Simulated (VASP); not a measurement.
# YSi2Rh2 (I4/mmm) in VASP: notebook

The runs below take YSi2Rh2 through single point, with r2SCAN.

All numbers are computed with VASP 6.6.1; they aren't measurements. Logs are shortened: lines on timing, memory, paths and dates and some standing lists are left out, and cuts for length are marked.

## 1. The cell of the first run

It takes space group I4/mmm (No. 139, tetragonal). Conventional cell: a = 3.989 Å, b = 3.989 Å, c = 9.815 Å, α = 90.00°, β = 90.00°, γ = 90.00°. Y (site symmetry 4/mmm) has 10 Si at 3.06 to 3.72 Å and 8 Rh at 3.16 Å and 4 Y at 3.99 Å within 4.0 Å. Within 3.1 Å of Si (site symmetry 4mm) lie 4 Rh at 2.36 Å and 1 Si at 2.38 Å and 4 Y at 3.06 Å. Within 3.2 Å of Rh (site symmetry -4m2) lie 4 Si at 2.36 Å and 4 Rh at 2.82 Å and 4 Y at 3.16 Å.

## 2. Single point, r2SCAN

POSCAR

```
YSi2Rh2
1.0
   -1.9943670400      1.9943670400      4.9073207100
    1.9943670400     -1.9943670400      4.9073207100
    1.9943670400      1.9943670400     -4.9073207100
Y Si Rh
1 2 2
Direct
    0.0000000000      0.0000000000      0.0000000000
    0.3787815518      0.3787815518      0.0000000000
    0.6212184482      0.6212184482      0.0000000000
    0.7500000000      0.2500000000      0.5000000000
    0.2500000000      0.7500000000      0.5000000000
```

INCAR.step1

```
SYSTEM = YSi2Rh2
  PREC = Accurate
  ENCUT = 520
  ISMEAR = -1
  SIGMA = 0.1
  LREAL = .FALSE.
  LASPH = .TRUE.
  NELM = 60
  NBANDS = 32
  GGA = PE
  ALGO = Normal
  EDIFF = 1E-4
  LWAVE = .TRUE.
  LCHARG = .FALSE.
```

INCAR.step2

```
SYSTEM = YSi2Rh2
  PREC = Accurate
  ENCUT = 520
  EDIFF = 1E-7
  ISMEAR = -1
  SIGMA = 0.1
  LREAL = .FALSE.
  LASPH = .TRUE.
  NELM = 60
  ALGO = Normal
  ISIF = 2
  LWAVE = .FALSE.
  LCHARG = .FALSE.
  METAGGA = R2SCAN
  LMIXTAU = .TRUE.
  NBANDS = 32
  ISTART = 1
```

KPOINTS

```
Automatic mesh
0
G
  11 11 11
  0 0 0
```

Potentials or basis: VASP PAW PBE potentials, release 64 (Y_sv, Si, Rh_pv).

Started as:

```sh
$ cat potpaw_PBE.64/Y_sv/POTCAR potpaw_PBE.64/Si/POTCAR potpaw_PBE.64/Rh_pv/POTCAR > POTCAR
$ cp INCAR.step1 INCAR
$ mpirun -np 1 vasp_std > vasp.out
$ cp INCAR.step2 INCAR
$ mpirun -np 1 vasp_std > vasp.out
```

OUTCAR:

```text
SYSTEM = YSi2Rh2
   PREC = Accurate
   ENCUT = 520
   EDIFF = 1E-7
   ISMEAR = -1
   LREAL = .FALSE.
   LASPH = .TRUE.
   NELM = 60
   ISIF = 2
   METAGGA = R2SCAN
   ISTART = 1

 ion  position               nearest neighbor table
   1  0.000  0.000  0.000-   3 3.06   3 3.06   3 3.06   2 3.06   3 3.06   2 3.06   2 3.06   2 3.06
                             5 3.16   4 3.16   5 3.16   4 3.16   4 3.16   4 3.16   5 3.16   5 3.16
   2  0.379  0.379  0.000-   4 2.36   5 2.36   5 2.36   4 2.36   3 2.38   1 3.06   1 3.06   1 3.06
                             1 3.06   1 3.72
   3  0.621  0.621  0.000-   5 2.36   4 2.36   4 2.36   5 2.36   2 2.38   1 3.06   1 3.06   1 3.06
                             1 3.06   1 3.72
   4  0.750  0.250  0.500-   2 2.36   3 2.36   2 2.36   3 2.36   5 2.82   5 2.82   5 2.82   5 2.82
                             1 3.16   1 3.16   1 3.16   1 3.16
   5  0.250  0.750  0.500-   2 2.36   3 2.36   2 2.36   3 2.36   4 2.82   4 2.82   4 2.82   4 2.82
                             1 3.16   1 3.16   1 3.16   1 3.16

  LATTYP: Found a body centered tetragonal cell.
 ALAT       =     3.9887340800
 C/A-ratio  =     2.4605905591

  Lattice vectors:

 A1 = (  -1.9943670400,   1.9943670400,   4.9073207100)
 A2 = (   1.9943670400,  -1.9943670400,   4.9073207100)
 A3 = (   1.9943670400,   1.9943670400,  -4.9073207100)

Analysis of symmetry for initial positions (statically):
=====================================================================
 Subroutine PRICEL returns:
 Original cell was already a primitive cell.

 Routine SETGRP: Setting up the symmetry group for a
 body centered tetragonal supercell.

 Subroutine GETGRP returns: Found 16 space group operations
 (whereof 16 operations were pure point group operations)
 out of a pool of 16 trial point group operations.

The static configuration has the point symmetry D_4h.

Analysis of symmetry for dynamics (positions and initial velocities):
=====================================================================
 Subroutine PRICEL returns:
 Original cell was already a primitive cell.

 Routine SETGRP: Setting up the symmetry group for a
 body centered tetragonal supercell.

 Subroutine GETGRP returns: Found 16 space group operations
 (whereof 16 operations were pure point group operations)
 out of a pool of 16 trial point group operations.

The dynamic configuration has the point symmetry D_4h.

 Subroutine INISYM returns: Found 16 space group operations
 (whereof 16 operations are pure point group operations),
 and found     1 'primitive' translations

----------------------------------------------------------------------------------------

                                     Primitive cell

  volume of cell :      78.0755

  direct lattice vectors                    reciprocal lattice vectors
    -1.994367040  1.994367040  4.907320710     0.000000000  0.250706109  0.101888592
     1.994367040 -1.994367040  4.907320710     0.250706109  0.000000000  0.101888592
     1.994367040  1.994367040 -4.907320710     0.250706109  0.250706109  0.000000000

  length of vectors
     5.660105682  5.660105682  5.660105682     0.270619360  0.270619360  0.354551979

  position of ions in fractional coordinates (direct lattice)
     0.000000000  0.000000000  0.000000000
     0.378781552  0.378781552  0.000000000
     0.621218448  0.621218448  0.000000000
     0.750000000  0.250000000  0.500000000
     0.250000000  0.750000000  0.500000000

  ion indices of the primitive-cell ions
   primitive index   ion index
                 1           1
                 2           2
                 3           3
                 4           4
                 5           5

----------------------------------------------------------------------------------------

 KPOINTS: Automatic mesh

Automatic generation of k-mesh.
 Grid dimensions read from file:
 generate k-points for:   11   11   11

 Generating k-lattice:

  Cartesian coordinates                     Fractional coordinates (reciprocal lattice)
     0.000000000  0.022791464  0.009262599     0.090909091  0.000000000  0.000000000
     0.022791464  0.000000000  0.009262599     0.000000000  0.090909091  0.000000000
     0.022791464  0.022791464  0.000000000     0.000000000  0.000000000  0.090909091

  Length of vectors
     0.024601760  0.024601760  0.032231998

  Shift w.r.t. Gamma in fractional coordinates (k-lattice)
     0.000000000  0.000000000  0.000000000

 Subroutine IBZKPT returns following result:
 ===========================================

 Found    126 irreducible k-points:

 Following reciprocal coordinates:
            Coordinates               Weight
  0.000000  0.000000  0.000000      1.000000
  0.090909  0.000000 -0.000000      8.000000
  0.181818  0.000000 -0.000000      8.000000
  0.272727  0.000000 -0.000000      8.000000
  0.363636  0.000000  0.000000      8.000000
  0.454545  0.000000 -0.000000      8.000000
[... 16 lines left out ...]
 -0.272727  0.181818  0.000000     16.000000
 -0.181818  0.181818  0.000000      4.000000
 [... further k-points ...]
   k-points           NKPTS =    126   k-points in BZ     NKDIM =    126   number of bands    NBANDS=     32
   number of dos      NEDOS =    301   number of ions     NIONS =      5
   total plane-waves  NPLWV =  74088
   dimension x,y,z NGX =    42 NGY =   42 NGZ =   42
   dimension x,y,z NGXF=    84 NGYF=   84 NGZF=   84
   ions per type =               1   2   2
   NGX,Y,Z   is equivalent  to a cutoff of  12.34, 12.34, 12.34 a.u.
   NGXF,Y,Z  is equivalent  to a cutoff of  24.67, 24.67, 24.67 a.u.
 SYSTEM =  YSi2Rh2
   PREC   = accura    normal or accurate (medium, high low for compatibility)
   ISTART =      1    job   : 0-new  1-cont  2-samecut
   ICHARG =      0    charge: 1-file 2-atom 10-const
   ISPIN  =      1    spin polarized calculation?
   LNONCOLLINEAR =      F non collinear calculations
   LSORBIT =      F    spin-orbit coupling
   LASPH  =      T    aspherical Exc in radial PAW
   ENCUT  =  520.0 eV  38.22 Ry    6.18 a.u.  10.52 10.52 10.52*2*pi/ulx,y,z
   NELM   =     60;   NELMIN=  2; NELMDL=  0     # of ELM steps
   EDIFF  = 0.1E-06   stopping-criterion for ELM
   LREAL  =      F    real-space projection
   EDIFFG = 0.1E-05   stopping-criterion for IOM
   NSW    =      0    number of steps for IOM
   IBRION =     -1    ionic relax: 0-MD 1-quasi-New 2-CG
   NFREE  =      0    steps in history (QN), initial steepest desc. (CG)
   ISIF   =      2    stress and relaxation
   ISYM   =      2    0-nonsym 1-usesym 2-fastsym
   POTIM  = 0.5000    time-step for ionic-motion
   TEBEG  =    0.0;   TEEND  =   0.0 temperature during run
   PSTRESS=    0.0 pullay stress
   NELECT =      49.0000    total number of electrons
   NUPDOWN=      -1.0000    fix difference up-down
   EMIN   =  10.00;   EMAX   =-10.00  energy-range for DOS
   EFERMI =   0.00;   METHOD = LEGACY
   ISMEAR =    -1;   SIGMA  =   0.10  broadening in eV -4-tet -1-fermi 0-gaus
   EFERMI_NEDOS =   21; number of points for ismear=-14 and -15
   IALGO  =     38    algorithm
   IMIX   =      4    mixing-type and parameters
     AMIX     =   0.40;   BMIX     =  1.00
     AMIX_MAG =   1.60;   BMIX_MAG =  1.00
  volume/ion in A,a.u.               =      15.62       105.38
  Fermi-wavevector in a.u.,A,eV,Ry     =   1.401636  2.648708 26.729791  1.964584
  Thomas-Fermi vector in A             =   2.524478
   LORBIT       =      0    0 simple, 1 ext, 2 COOP (PROOUT), +10 PAW based schemes
   METAGGA = R2SCAN    functional components
   LHFCALC =     F    Hartree Fock is set to
   AEXX    =    0.0000 exact exchange contribution
   IVDW    =     0    specifies the selected vdW correction
   LEPSILON=     F    determine dielectric tensor
   LRPA    =     F    only Hartree local field effects (RPA)
 non-spin polarized calculation
  energy-cutoff  :      520.00
  volume of cell :       78.08
 maximum number of plane-waves:      2131
 NGX is ok and might be reduce to    42
   NGX = 21   NGY = 21   NGZ = 21

 number of electron      49.0000003 magnetization

 Free energy of the ion-electron system (eV)
  ---------------------------------------------------
  ext. energy  EPLUGINS =         0.00000000
  ---------------------------------------------------
  free energy    TOTEN  =       -92.06167485 eV

  energy without entropy =      -91.99884935  energy(sigma->0) =      -92.03026210

 E-fermi :   9.3686     XC(G=0): -12.9436

 val. band max:        9.3665353577   @ k =  -0.2727   0.2727   0.2727
 cond. band min:       9.3709291111   @ k =  -0.4545  -0.4545   0.4545
 fundamental gap:      0.0043937535
 Fermi energy:         9.3686406188

 k-point     1 :       0.0000    0.0000    0.0000
  band No.  band energies     occupation
      1     -39.0961      2.00000
      2     -39.0961      2.00000
      3     -38.8763      2.00000
      4     -38.8485      2.00000
      5     -38.8485      2.00000
      6     -38.8155      2.00000
[... 24 lines left out ...]
     31      14.5922      0.00000
     32      15.6614      0.00000

 k-point     2 :       0.0909    0.0000   -0.0000
  band No.  band energies     occupation
      1     -39.0916      2.00000
      2     -39.0911      2.00000
      3     -38.8750      2.00000
      4     -38.8541      2.00000
      5     -38.8536      2.00000
      6     -38.8167      2.00000
[... 24 lines left out ...]
     31      14.9217      0.00000
     32      15.0988      0.00000

 k-point     3 :       0.1818    0.0000   -0.0000
  band No.  band energies     occupation
      1     -39.0784      2.00000
      2     -39.0767      2.00000
      3     -38.8714      2.00000
      4     -38.8702      2.00000
      5     -38.8684      2.00000
      6     -38.8202      2.00000
[... 24 lines left out ...]
     31      14.5561      0.00000
     32      15.3861      0.00000

 k-point     4 :       0.2727    0.0000   -0.0000
  band No.  band energies     occupation
      1     -39.0572      2.00000
      2     -39.0538      2.00000
      3     -38.8952      2.00000
      4     -38.8916      2.00000
      5     -38.8656      2.00000
      6     -38.8257      2.00000
[... 24 lines left out ...]
     31      14.9176      0.00000
     32      15.2366      0.00000

 k-point     5 :       0.3636    0.0000    0.0000
  band No.  band energies     occupation
      1     -39.0293      2.00000
      2     -39.0244      2.00000
      3     -38.9266      2.00000
      4     -38.9215      2.00000
      5     -38.8583      2.00000
      6     -38.8329      2.00000
[... 584 lines left out ...]
     31      14.5830      0.00000
     32      14.9831      0.00000

 k-point    22 :      -0.3636    0.1818    0.0000
  band No.  band energies     occupation
      1     -39.0946      2.00000
      2     -39.0091      2.00000
      3     -38.9437      2.00000
      4     -38.8565      2.00000
      5     -38.8558      2.00000
      6     -38.8347      2.00000
[... 24 lines left out ...]
     31      14.6974      0.00000
     32      15.0359      0.00000

 k-point    23 :      -0.2727    0.1818    0.0000
  band No.  band energies     occupation
      1     -39.1058      2.00000
      2     -38.9808      2.00000
      3     -38.9706      2.00000
      4     -38.8621      2.00000
      5     -38.8435      2.00000
      6     -38.8286      2.00000
[... 24 lines left out ...]
     31      14.6553      0.00000
     32      15.2804      0.00000

 k-point    24 :      -0.1818    0.1818    0.0000
  band No.  band energies     occupation
      1     -39.1065      2.00000
      2     -39.0172      2.00000
      3     -38.9323      2.00000
      4     -38.8670      2.00000
      5     -38.8412      2.00000
      6     -38.8240      2.00000
[... 24 lines left out ...]
     31      14.4482      0.00000
     32      15.3297      0.00000

 [... further k-points ...]

------------------------ aborting loop because EDIFF is reached ----------------------------------------

  FORCE on cell =-STRESS in cart. coord.  units (eV):
  Direction    XX          YY          ZZ          XY          YZ          ZX
  --------------------------------------------------------------------------------------
  -------------------------------------------------------------------------------------
  Total        3.7563642      3.7563642      3.4933490      0.0000000     -0.0000000      0.0000000
  in kB       77.0838977     77.0838977     71.6865945      0.0000000     -0.0000000      0.0000000
  external PRESSURE =      75.2847966 kB  Pullay stress =       0.0000000 kB

 VOLUME and BASIS-vectors are now :
 -----------------------------------------------------------------------------
  energy-cutoff  :      520.00
  volume of cell :       78.08
      direct lattice vectors                 reciprocal lattice vectors
    -1.994367040  1.994367040  4.907320710     0.000000000  0.250706109  0.101888592
     1.994367040 -1.994367040  4.907320710     0.250706109  0.000000000  0.101888592
     1.994367040  1.994367040 -4.907320710     0.250706109  0.250706109  0.000000000

 POSITION                                       TOTAL-FORCE (eV/Angst)
 -----------------------------------------------------------------------------------
      0.00000      0.00000      0.00000         0.000000      0.000000      0.000000
      0.00000      0.00000      3.71761         0.000000      0.000000      0.037909
      0.00000      0.00000      6.09704        -0.000000     -0.000000     -0.037909
      0.00000      1.99437      2.45366         0.000000      0.000000      0.000000
      1.99437      0.00000      2.45366         0.000000      0.000000     -0.000000
 -----------------------------------------------------------------------------------
    total drift:                                0.000000     -0.000000     -0.000000

  FREE ENERGIE OF THE ION-ELECTRON SYSTEM (eV)
  ---------------------------------------------------
  free  energy   TOTEN  =       -92.0616748479 eV

  energy  without entropy=      -91.9988493483  energy(sigma->0) =      -92.03026210
```

It took 57 min on 1 thread of AMD EPYC 7R13, shared host; peak memory 0.5 GiB.

Results:

```yaml
Free_energy: -92.0617 eV
Pressure: 7.5 GPa
Largest_force: 0.038 eV/Å
Band_gap_on_the_k_mesh: zero (an odd number of electrons rules out a gap without spin polarisation)
```

Forces on the atoms (eV/Å):
```
Y    0.000  0.000  0.000
Si   0.000  0.000  0.038
Si   0.000  0.000 -0.038
Rh   0.000  0.000  0.000
Rh   0.000  0.000  0.000
```

Caveat: the cell stands under pressure; the PAW data sets were made with another functional, which shifts forces and pressure a little.

## 3. Single point, r2SCAN

This run uses another cell than the first one, of 15.94 Å³/atom.

POSCAR

```
YSi2Rh2
1.0
   -2.0081217300      2.0081217300      4.9411653700
    2.0081217300     -2.0081217300      4.9411653700
    2.0081217300      2.0081217300     -4.9411653700
Y Si Rh
1 2 2
Direct
    0.0000000000      0.0000000000      0.0000000000
    0.3780987618      0.3780987618      0.0000000000
    0.6219012382      0.6219012382      0.0000000000
    0.7500000000      0.2500000000      0.5000000000
    0.2500000000      0.7500000000      0.5000000000
```

INCAR.step1

```
SYSTEM = YSi2Rh2
ALGO     = Normal         ! electronic algorithm
EDIFF    = 1E-4           ! SCF threshold, eV
ENCUT    = 520            ! plane-wave cutoff, eV
GGA      = PE             ! functional
ISMEAR   = -1             ! smearing method
LASPH    = .TRUE.         ! aspherical terms in the spheres
LCHARG   = .FALSE.        ! write CHGCAR
LREAL    = .FALSE.        ! projectors in reciprocal space
LWAVE    = .TRUE.         ! write WAVECAR
NBANDS   = 32             ! bands
NELM     = 100            ! most SCF steps
PREC     = Accurate       ! precision mode
SIGMA    = 0.1            ! smearing width, eV
```

INCAR.step2

```
SYSTEM = YSi2Rh2
ALGO     = Normal         ! electronic algorithm
EDIFF    = 1E-6           ! SCF threshold, eV
ENCUT    = 520            ! plane-wave cutoff, eV
ISIF     = 2              ! what is computed and relaxed
ISMEAR   = -1             ! smearing method
ISTART   = 1            
LASPH    = .TRUE.         ! aspherical terms in the spheres
LCHARG   = .FALSE.        ! write CHGCAR
LMIXTAU  = .TRUE.       
LREAL    = .FALSE.        ! projectors in reciprocal space
LWAVE    = .FALSE.        ! write WAVECAR
METAGGA  = R2SCAN         ! meta-GGA
NBANDS   = 32             ! bands
NELM     = 100            ! most SCF steps
PREC     = Accurate       ! precision mode
SIGMA    = 0.1            ! smearing width, eV
```

KPOINTS

```
k-points
0
G
  11 11 11
  0 0 0
```

Potentials or basis: VASP PAW PBE potentials, release 64 (Y_sv, Si, Rh_pv).

Started as:

```sh
$ cat potpaw_PBE.64/Y_sv/POTCAR potpaw_PBE.64/Si/POTCAR potpaw_PBE.64/Rh_pv/POTCAR > POTCAR
$ cp INCAR.step1 INCAR
$ mpirun -np 1 vasp_std > vasp.out
$ cp INCAR.step2 INCAR
$ mpirun -np 1 vasp_std > vasp.out
```

It took 41 min on 1 thread of AMD EPYC 7R13, shared host; peak memory 0.49 GiB.

Results (log left out):

```yaml
Free_energy: -92.1178 eV
Pressure: 3.6 GPa
Largest_force: 0.037 eV/Å
Band_gap_on_the_k_mesh: zero (an odd number of electrons rules out a gap without spin polarisation)
```

Forces on the atoms (eV/Å):
```
Y    0.000  0.000  0.000
Si   0.000  0.000  0.037
Si   0.000  0.000 -0.037
Rh   0.000  0.000  0.000
Rh   0.000  0.000  0.000
```

Stress tensor (GPa, compression positive):
```
3.75 0.00 0.00
0.00 3.75 0.00
0.00 0.00 3.34
```

Levels at points of the mesh, in eV from the Fermi level:
```tsv
k point	band 23	band 24	band 25	band 26	band 27	band 28
(0.00, 0.00, 0.00)	-0.91	-0.91	-0.45	0.08	2.25	2.25
```

Caveat: the cell stands under pressure; the PAW data sets were made with another functional, which shifts forces and pressure a little.
